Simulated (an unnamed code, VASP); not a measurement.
**Cross-check of GaAs between VASP and the unnamed code**

Aim: how closely do two programs agree when they are given the same cell, functional and k mesh? The structure shown comes from an earlier run, which isn't shown and may have moved the atoms alone.

Calculated with the unnamed code; plane waves, with VASP 6.6.1 beside it; LDA.

### Step 1. The starting structure

The structure is cubic, space group F-43m (No. 216). Conventional cell: a = 5.528 Å, b = 5.528 Å, c = 5.528 Å, α = 90.00°, β = 90.00°, γ = 90.00°. Nearest to Ga lie 4 As at 2.39 Å. As has 4 Ga at 2.39 Å nearest. Farther neighbours are not listed.

Structure file:

```cif
data_structure
_symmetry_space_group_name_H-M 'F-43m'
_symmetry_Int_Tables_number 216
_cell_length_a 5.5279
_cell_length_b 5.5279
_cell_length_c 5.5279
_cell_angle_alpha 90.000
_cell_angle_beta 90.000
_cell_angle_gamma 90.000
_cell_volume 168.92
loop_
_atom_site_label
_atom_site_type_symbol
_atom_site_symmetry_multiplicity
_atom_site_Wyckoff_symbol
_atom_site_fract_x
_atom_site_fract_y
_atom_site_fract_z
_atom_site_occupancy
Ga1 Ga 4 a 0.00000 0.00000 0.00000 1
As1 As 4 d 0.25000 0.25000 0.75000 1
```

### Step 2. The unnamed code: elastic constants, LDA

Unnamed-code runs on norm-conserving files, of PseudoDojo where its log says so.

Elastic constants are differences of stresses under small strains, so they test the stress and the mesh.

File input.yaml:

```yaml
crystal:
  lattice:
    - [-2.7639386362, 0.0, 2.7639386362]
    - [0.0, 2.7639386362, 2.7639386362]
    - [-2.7639386362, 2.7639386362, 0.0]
  atoms:
    - { symbol: Ga, position: [0.0, 0.0, 0.0] }
    - { symbol: As, position: [0.25, 0.25, 0.25] }
kpoints:
  mp_grid: { grid: [8, 8, 8] }
hamiltonian:
  xc: lda
  pseudopotentials: { kind: nc, accuracy: standard }
scf:
  occupations: { method: fixed }
output:
  forces: true
  stress: true
  eigenvalues: true
elastic:
  mode: relaxed_ion
```

Started as:

```
dft run input.yaml --threads 8 --pin off --max-ram 16384MiB --backend cpu --events-out ev --progress --plain --runs-dir out
```

Log:

```text
Engine: dft, aarch64-unknown-linux-gnu
Pseudopotentials: kind: nc
Pseudopotential: Ga, nc, valence charge 13, recommended cutoff 1088.45545 eV (normal), Ga.nc.paw (PseudoDojo's, or run here from an input of PseudoDojo's; its table is named by hamiltonian.pseudopotentials.accuracy)
Pseudopotential: As, nc, valence charge 15, recommended cutoff 1088.45545 eV (normal), As.nc.paw (PseudoDojo's, or run here from an input of PseudoDojo's; its table is named by hamiltonian.pseudopotentials.accuracy)
Functional definition: SPW92
  exchange = slater_x
  correlation = pw_c
Crystal: 2 atoms, lattice volume = 42.229 Å³
Basis set: ecut = 1088.45545 eV, 3479 PW (Γ)
Bands: 18, of which v1, the nominal top of the filled ones, is band 14 counted from 1 (13 counted from 0)
Symmetry: 24 space group operations
Space group: F-43m (ITA 216), of the structure as read, at distance tolerance 3.5e-5 Å
k-points: 29 of 512 (time reversal used)
Non-local potential: Ga, projectors of the file, l = 0: 2, l = 1: 2, l = 2: 2
Non-local potential: As, projectors of the file, l = 0: 2, l = 1: 2, l = 2: 2
Initial density: superposition of atomic densities (chi_scale 0.1, normalization cell, long waves kept (reshape's long-wave potential 0.00 eV rms))
Initial wavefunctions: pseudopotential atomic-orbital guess
Functional: x = slater, c = lda
SCF iter   1: F=—  HF=-4962.470047 eV  |F-HF|=—  |Δ(HF+E_count)|=         —  Δρ=3.77e-2  dr2=4.55e-1  ethr=3.10e-3  ⟨swp⟩=4.5  Hψ=2224  notcnv=0  defer=49
preconditioner: auto → none  [insulator: Δε(μ)=0.862 eV  Ē_g=16.044 eV  n_scr=14 (ndim 8)  ℏωp=24.2 eV  f_vac=0.000  ε∞_Penn≈3.3]
SCF iter   2: F=—  HF=-4962.333602 eV  |F-HF|=—  |Δ(HF+E_count)|=   1.36e-1  Δρ=1.57e-2  dr2=7.55e-2  ethr=1.62e-3  ⟨swp⟩=2.0  Hψ=820  notcnv=0  defer=50
SCF iter   3: F=—  HF=-4962.314048 eV  |F-HF|=—  |Δ(HF+E_count)|=   1.96e-2  Δρ=3.37e-3  dr2=3.40e-3  ethr=2.70e-4  ⟨swp⟩=3.0  Hψ=995  notcnv=0  defer=50
SCF iter   4: F=—  HF=-4962.312826 eV  |F-HF|=—  |Δ(HF+E_count)|=   1.22e-3  Δρ=1.21e-3  dr2=1.47e-4  ethr=1.21e-5  ⟨swp⟩=3.0  Hψ=842  notcnv=0  defer=52
SCF iter   5: F=—  HF=-4962.312792 eV  |F-HF|=—  |Δ(HF+E_count)|=   3.39e-5  Δρ=1.14e-4  dr2=2.74e-6  ethr=5.24e-7  ⟨swp⟩=2.4  Hψ=803  notcnv=0  defer=52
SCF iter   6: F=—  HF=-4962.312915 eV  |F-HF|=—  |Δ(HF+E_count)|=   1.23e-4  Δρ=2.11e-5  dr2=7.24e-8  ethr=9.79e-9  ⟨swp⟩=2.2  Hψ=921  notcnv=0  defer=49
SCF iter   7: F=—  HF=-4962.312915 eV  |F-HF|=—  |Δ(HF+E_count)|=   1.45e-8  Δρ=3.68e-6  dr2=1.63e-9  ethr=2.58e-10  ⟨swp⟩=2.0  Hψ=783  notcnv=0  defer=49
SCF iter   8: F=—  HF=-4962.312915 eV  |F-HF|=—  |Δ(HF+E_count)|=  2.22e-10  Δρ=1.05e-6  dr2=8.17e-11  ethr=5.82e-12  ⟨swp⟩=2.0  Hψ=892  notcnv=0  defer=49
SCF iter   9: F=—  HF=-4962.312915 eV  |F-HF|=—  |Δ(HF+E_count)|=  2.27e-11  Δρ=5.52e-8  dr2=4.17e-13  ethr=2.92e-13 (applied; sched 1.00e-12)  ⟨swp⟩=2.9  Hψ=959  notcnv=0  defer=49
SCF iter  10: F=-4962.312915 eV  HF=-4962.312915 eV  |F-HF|=9.09e-13  |Δ(HF+E_count)|=  1.82e-12  Δρ=2.67e-9  dr2=6.91e-16  ethr=1.00e-12  ⟨swp⟩=7.3  Hψ=2588  notcnv=0
SCF 1 converged in 10 iterations: F = -4962.312915 eV  dr2 = 6.91e-16
Crystal: 2 atoms, lattice volume = 42.061 Å³
Symmetry: 8 space group operations
k-points: 59 of 512 (time reversal used)
Initial density: handed on by an earlier stage of this run
Initial wavefunctions: those handed on with the density
iter 1 solved again at ethr=8.61e-8 eV; its pass at ethr=3.10e-3 eV (dr2=2.41e-5 eV) is discarded
SCF iter   1: F=—  HF=-4962.309138 eV  |F-HF|=—  |Δ(HF+E_count)|=         —  Δρ=2.64e-4  dr2=2.41e-5  ethr=8.61e-8  ⟨swp⟩=3.0  Hψ=6446  notcnv=0  defer=103
preconditioner: auto → none  [insulator: Δε(μ)=0.811 eV  Ē_g=15.834 eV  n_scr=14 (ndim 8)  ℏωp=24.3 eV  f_vac=0.054  ε∞_Penn≈3.4]
SCF iter   2: F=—  HF=-4962.309138 eV  |F-HF|=—  |Δ(HF+E_count)|=   2.38e-7  Δρ=1.13e-4  dr2=4.11e-6  ethr=8.61e-8  ⟨swp⟩=1.0  Hψ=1062  notcnv=0  defer=31
SCF iter   3: F=—  HF=-4962.309125 eV  |F-HF|=—  |Δ(HF+E_count)|=   1.35e-5  Δρ=1.67e-5  dr2=9.11e-8  ethr=1.47e-8  ⟨swp⟩=2.2  Hψ=1364  notcnv=0  defer=1
SCF iter   4: F=—  HF=-4962.309233 eV  |F-HF|=—  |Δ(HF+E_count)|=   1.09e-4  Δρ=8.55e-6  dr2=1.18e-8  ethr=3.25e-10  ⟨swp⟩=2.2  Hψ=1635  notcnv=0  defer=1
SCF iter   5: F=—  HF=-4962.309233 eV  |F-HF|=—  |Δ(HF+E_count)|=   2.22e-9  Δρ=1.89e-6  dr2=8.80e-10  ethr=4.21e-11  ⟨swp⟩=2.1  Hψ=1559  notcnv=0  defer=1
SCF iter   6: F=—  HF=-4962.309233 eV  |F-HF|=—  |Δ(HF+E_count)|=  1.14e-10  Δρ=7.05e-7  dr2=1.11e-10  ethr=3.14e-12  ⟨swp⟩=2.0  Hψ=1277  notcnv=0  defer=1
SCF iter   7: F=—  HF=-4962.309233 eV  |F-HF|=—  |Δ(HF+E_count)|=  3.37e-11  Δρ=6.50e-8  dr2=9.96e-13  ethr=3.96e-13 (applied; sched 1.00e-12)  ⟨swp⟩=2.3  Hψ=1560  notcnv=0  defer=1
SCF iter   8: F=-4962.309233 eV  HF=-4962.309233 eV  |F-HF|=1.82e-12  |Δ(HF+E_count)|=  2.73e-12  Δρ=1.68e-8  dr2=6.68e-14  ethr=1.00e-12  ⟨swp⟩=5.0  Hψ=3940  notcnv=0
[...]
SCF iter   6: F=—  HF=-4962.312875 eV  |F-HF|=—  |Δ(HF+E_count)|=  6.37e-12  Δρ=7.19e-8  dr2=4.98e-13  ethr=4.98e-14 (applied; sched 1.00e-12)  ⟨swp⟩=2.0  Hψ=3007  notcnv=0  defer=190
SCF iter   7: F=-4962.312875 eV  HF=-4962.312875 eV  |F-HF|=9.09e-13  |Δ(HF+E_count)|=  9.09e-13  Δρ=1.04e-8  dr2=2.56e-14  ethr=1.00e-12  ⟨swp⟩=5.0  Hψ=6369  notcnv=0
SCF 14 converged in 7 iterations: F = -4962.312875 eV  dr2 = 2.56e-14
relax step   2: F+E_penalty+E_count = -4962.31287472 eV  Δ(F+E_penalty+E_count) = -1.587e-5 eV  max|allowed force component| = 1.577e-8 eV/Å  Δτ_max = 0.0009 Å  (7 SCF iters, accepted)
[...]
relax step   1: F+E_penalty+E_count = -4962.31271038 eV  Δ(F+E_penalty+E_count) = +0.000e0 eV  max|allowed force component| = 3.668e-2 eV/Å  Δτ_max = 0.0000 Å  (9 SCF iters, accepted)
[...]
relax step   2: F+E_penalty+E_count = -4962.31277384 eV  Δ(F+E_penalty+E_count) = -6.346e-5 eV  max|allowed force component| = 1.008e-6 eV/Å  Δτ_max = 0.0017 Å  (7 SCF iters, accepted)
iter 1 solved again at ethr=1.00e-12 eV; its pass at ethr=3.10e-3 eV (dr2=1.08e-12 eV) is discarded
SCF iter   1: F=—  HF=-4962.312774 eV  |F-HF|=—  |Δ(HF+E_count)|=         —  Δρ=2.02e-8  dr2=9.43e-14  ethr=1.00e-12  ⟨swp⟩=2.0  Hψ=8395  notcnv=0
SCF iter   2: F=-4962.312774 eV  HF=-4962.312774 eV  |F-HF|=1.82e-12  |Δ(HF+E_count)|=  1.82e-12  Δρ=4.80e-9  dr2=2.20e-15  ethr=1.00e-12  ⟨swp⟩=5.3  Hψ=6466  notcnv=0
SCF 18 converged in 2 iterations: F = -4962.312774 eV  dr2 = 2.20e-15
SCF converged after 10 iterations
Free energy (F): -4962.312915 eV
Harris-Foulkes:  -4962.312915 eV  (|F-HF|=9.09e-13)
Internal energy: -4962.312915 eV  (E = F + TS)
E sigma→0 (E₀):  -4962.312915 eV
Fermi energy:    9.476680 eV
--- Per-component energies (eV) ---
  E_band       = -283.399192
  E_kinetic    = 3771.667226
  E_local      = -3882.661937  (includes V_loc(G=0)·N_el)
  E_nonlocal   = -2416.816350
  E_hartree    = 1522.861472
  E_xc         = -1197.208471
  E_vxc        = -801.311074  (∫ρ·V_xc dr)
  E_ewald      = -2760.154854
  E_smearing   = -0.000000  (= −TS)
  E_closure    = -0.000000  (closes the sum)
  Σ components = -4962.312915   (vs F -4962.312915, Δ=0.00e0)
--- Forces (eV/Å), atoms counted from 1 ---
  atom   1  Ga     0.00000000    -0.00000000     0.00000000
  atom   2  As     0.00000000     0.00000000    -0.00000000
  max |Σ_I F_I| component: 7.40e-17 eV/Å
--- Stress (GPa, compression-positive) ---
        3.221794       0.000000       0.000000
        0.000000       3.221794      -0.000000
        0.000000       0.000000       3.221794
  P = ⅓ Tr σ = 3.2218 GPa (32.218 kbar)
--- Band table (eV; the first three rows and the last of 29) ---
  k-point 0: bands = [... 10 lower, -3.8131, 9.4767, 9.4767, 9.4767, 10.2720, 13.1859, 13.1859, 13.1859]
  k-point 1: bands = [... 10 lower, -3.6116, 7.4684, 9.2128, 9.2128, 11.2441, 13.5653, 13.5653, 13.7309]
  k-point 2: bands = [... 10 lower, -3.0494, 5.1340, 8.7281, 8.7281, 11.0031, 14.1069, 14.1069, 15.6305]
  k-point 28: bands = [... 10 lower, -0.9400, 2.4889, 5.5944, 5.7848, 14.1596, 14.3318, 15.0040, 15.4704]
--- Elastic constants: 2 strain directions × 4 members + reference (group order 24) ---
  dense FFT box of the reference and of every strained cell: 45×45×45
  strains applied: 11, 23; error gains: componentwise 1.00 (the most a stress slope's error grows in a printed constant), spectral 1.73 (1 for all six strains in a standard setting)
  C = ∂σ_k/∂η_j (tension-positive GPa; Voigt order 11 22 33 23 13 12):
       132.366     67.610     67.610     -0.000      0.000     -0.000
        67.610    132.366     67.610     -0.000      0.000      0.000
        67.610     67.610    132.366     -0.000      0.000      0.000
        -0.000      0.000      0.000     61.464      0.000      0.000
         0.000      0.000     -0.000     -0.000     61.464     -0.000
        -0.000      0.000      0.000     -0.000     -0.000     61.464
  reference stress σ⁰ (GPa):     -3.222     -3.222     -3.222      0.000     -0.000     -0.000
  C* (energy form; C + prestress term) asymmetry max|C*_kj − C*_jk| = 1.421e-14 GPa — a small one proves nothing (zero by symmetry where the batch's group is 432, −43m or m−3m); a large one is finite-difference/SCF noise where every solve meets its electron count
  moduli (Voigt/Reuss/Hill, GPa): K = 89.20/89.20/89.20   G = 49.83/45.22/47.52   E = 121.07   ν = 0.274
  mechanically stable: yes (min eigenvalue of sym C = 61.46 GPa)
  strain η (Voigt 11):  stress-route row diagonal C_11 = 132.37 GPa, energy-path curvature d²(F+E_count+ΔE)/dδ²/Ω₀ = 132.33 GPa
    cells at ±δ against ±2δ: C31 67.59 and 67.55 GPa, apart by 0.04 % of the column's largest entry
         δ    σ_11 (GPa)             F (eV)   n_scf  n_hpsi   n_pw
    -4.000e-3      -3.7534       -4962.3092332       8   19462   3479   relax 0 steps, max|allowed force component| 8.33e-17 eV/Å
    -2.000e-3      -3.4869       -4962.3111433       3   13216   3479   relax 0 steps, max|allowed force component| 6.25e-17 eV/Å
     2.000e-3      -2.9575       -4962.3145386       3   13880   3479   relax 0 steps, max|allowed force component| 3.47e-17 eV/Å
     4.000e-3      -2.6949       -4962.3160330       5   14295   3487   relax 0 steps, max|allowed force component| 5.55e-17 eV/Å
  strain η (Voigt 23):  stress-route row diagonal C_44 = 61.46 GPa, energy-path curvature d²(F+E_count+ΔE)/dδ²/Ω₀ = 63.11 GPa
    cells at ±δ against ±2δ: C44 61.47 and 61.48 GPa, apart by 0.02 % of the column's largest entry
         δ    σ_23 (GPa)             F (eV)   n_scf  n_hpsi   n_pw
    -4.000e-3      -0.2459       -4962.3127738       2   15803   3479   relax 3 steps, max|allowed force component| 2.04e-7 eV/Å
    -2.000e-3      -0.1229       -4962.3128747       2   15808   3479   relax 2 steps, max|allowed force component| 2.86e-7 eV/Å
     2.000e-3       0.1229       -4962.3128747       2   15798   3479   relax 2 steps, max|allowed force component| 1.58e-8 eV/Å
     4.000e-3       0.2459       -4962.3127738       2   15845   3479   relax 2 steps, max|allowed force component| 1.01e-6 eV/Å
```

The job ended after 35 s (8 threads of Arm Neoverse V1, shared host; peak memory 0.67 GiB).

(Continued in part 2 of 2.)

[Lines on the potential files, build, host, timing and source positions are cut from VASP's logs without a mark.]

[Logs are printed without paths, hosts, clocks, repeated set-up lines and the standing remarks that a program may print on its own settings, such as how far it seeks lower states.]

[Hosts, paths, dates, database ids (printed as entryN), source tags and the programs' standing remarks are cut or masked in the printed files.]

[VASP runs that did not converge can be left out without a line of their own.]
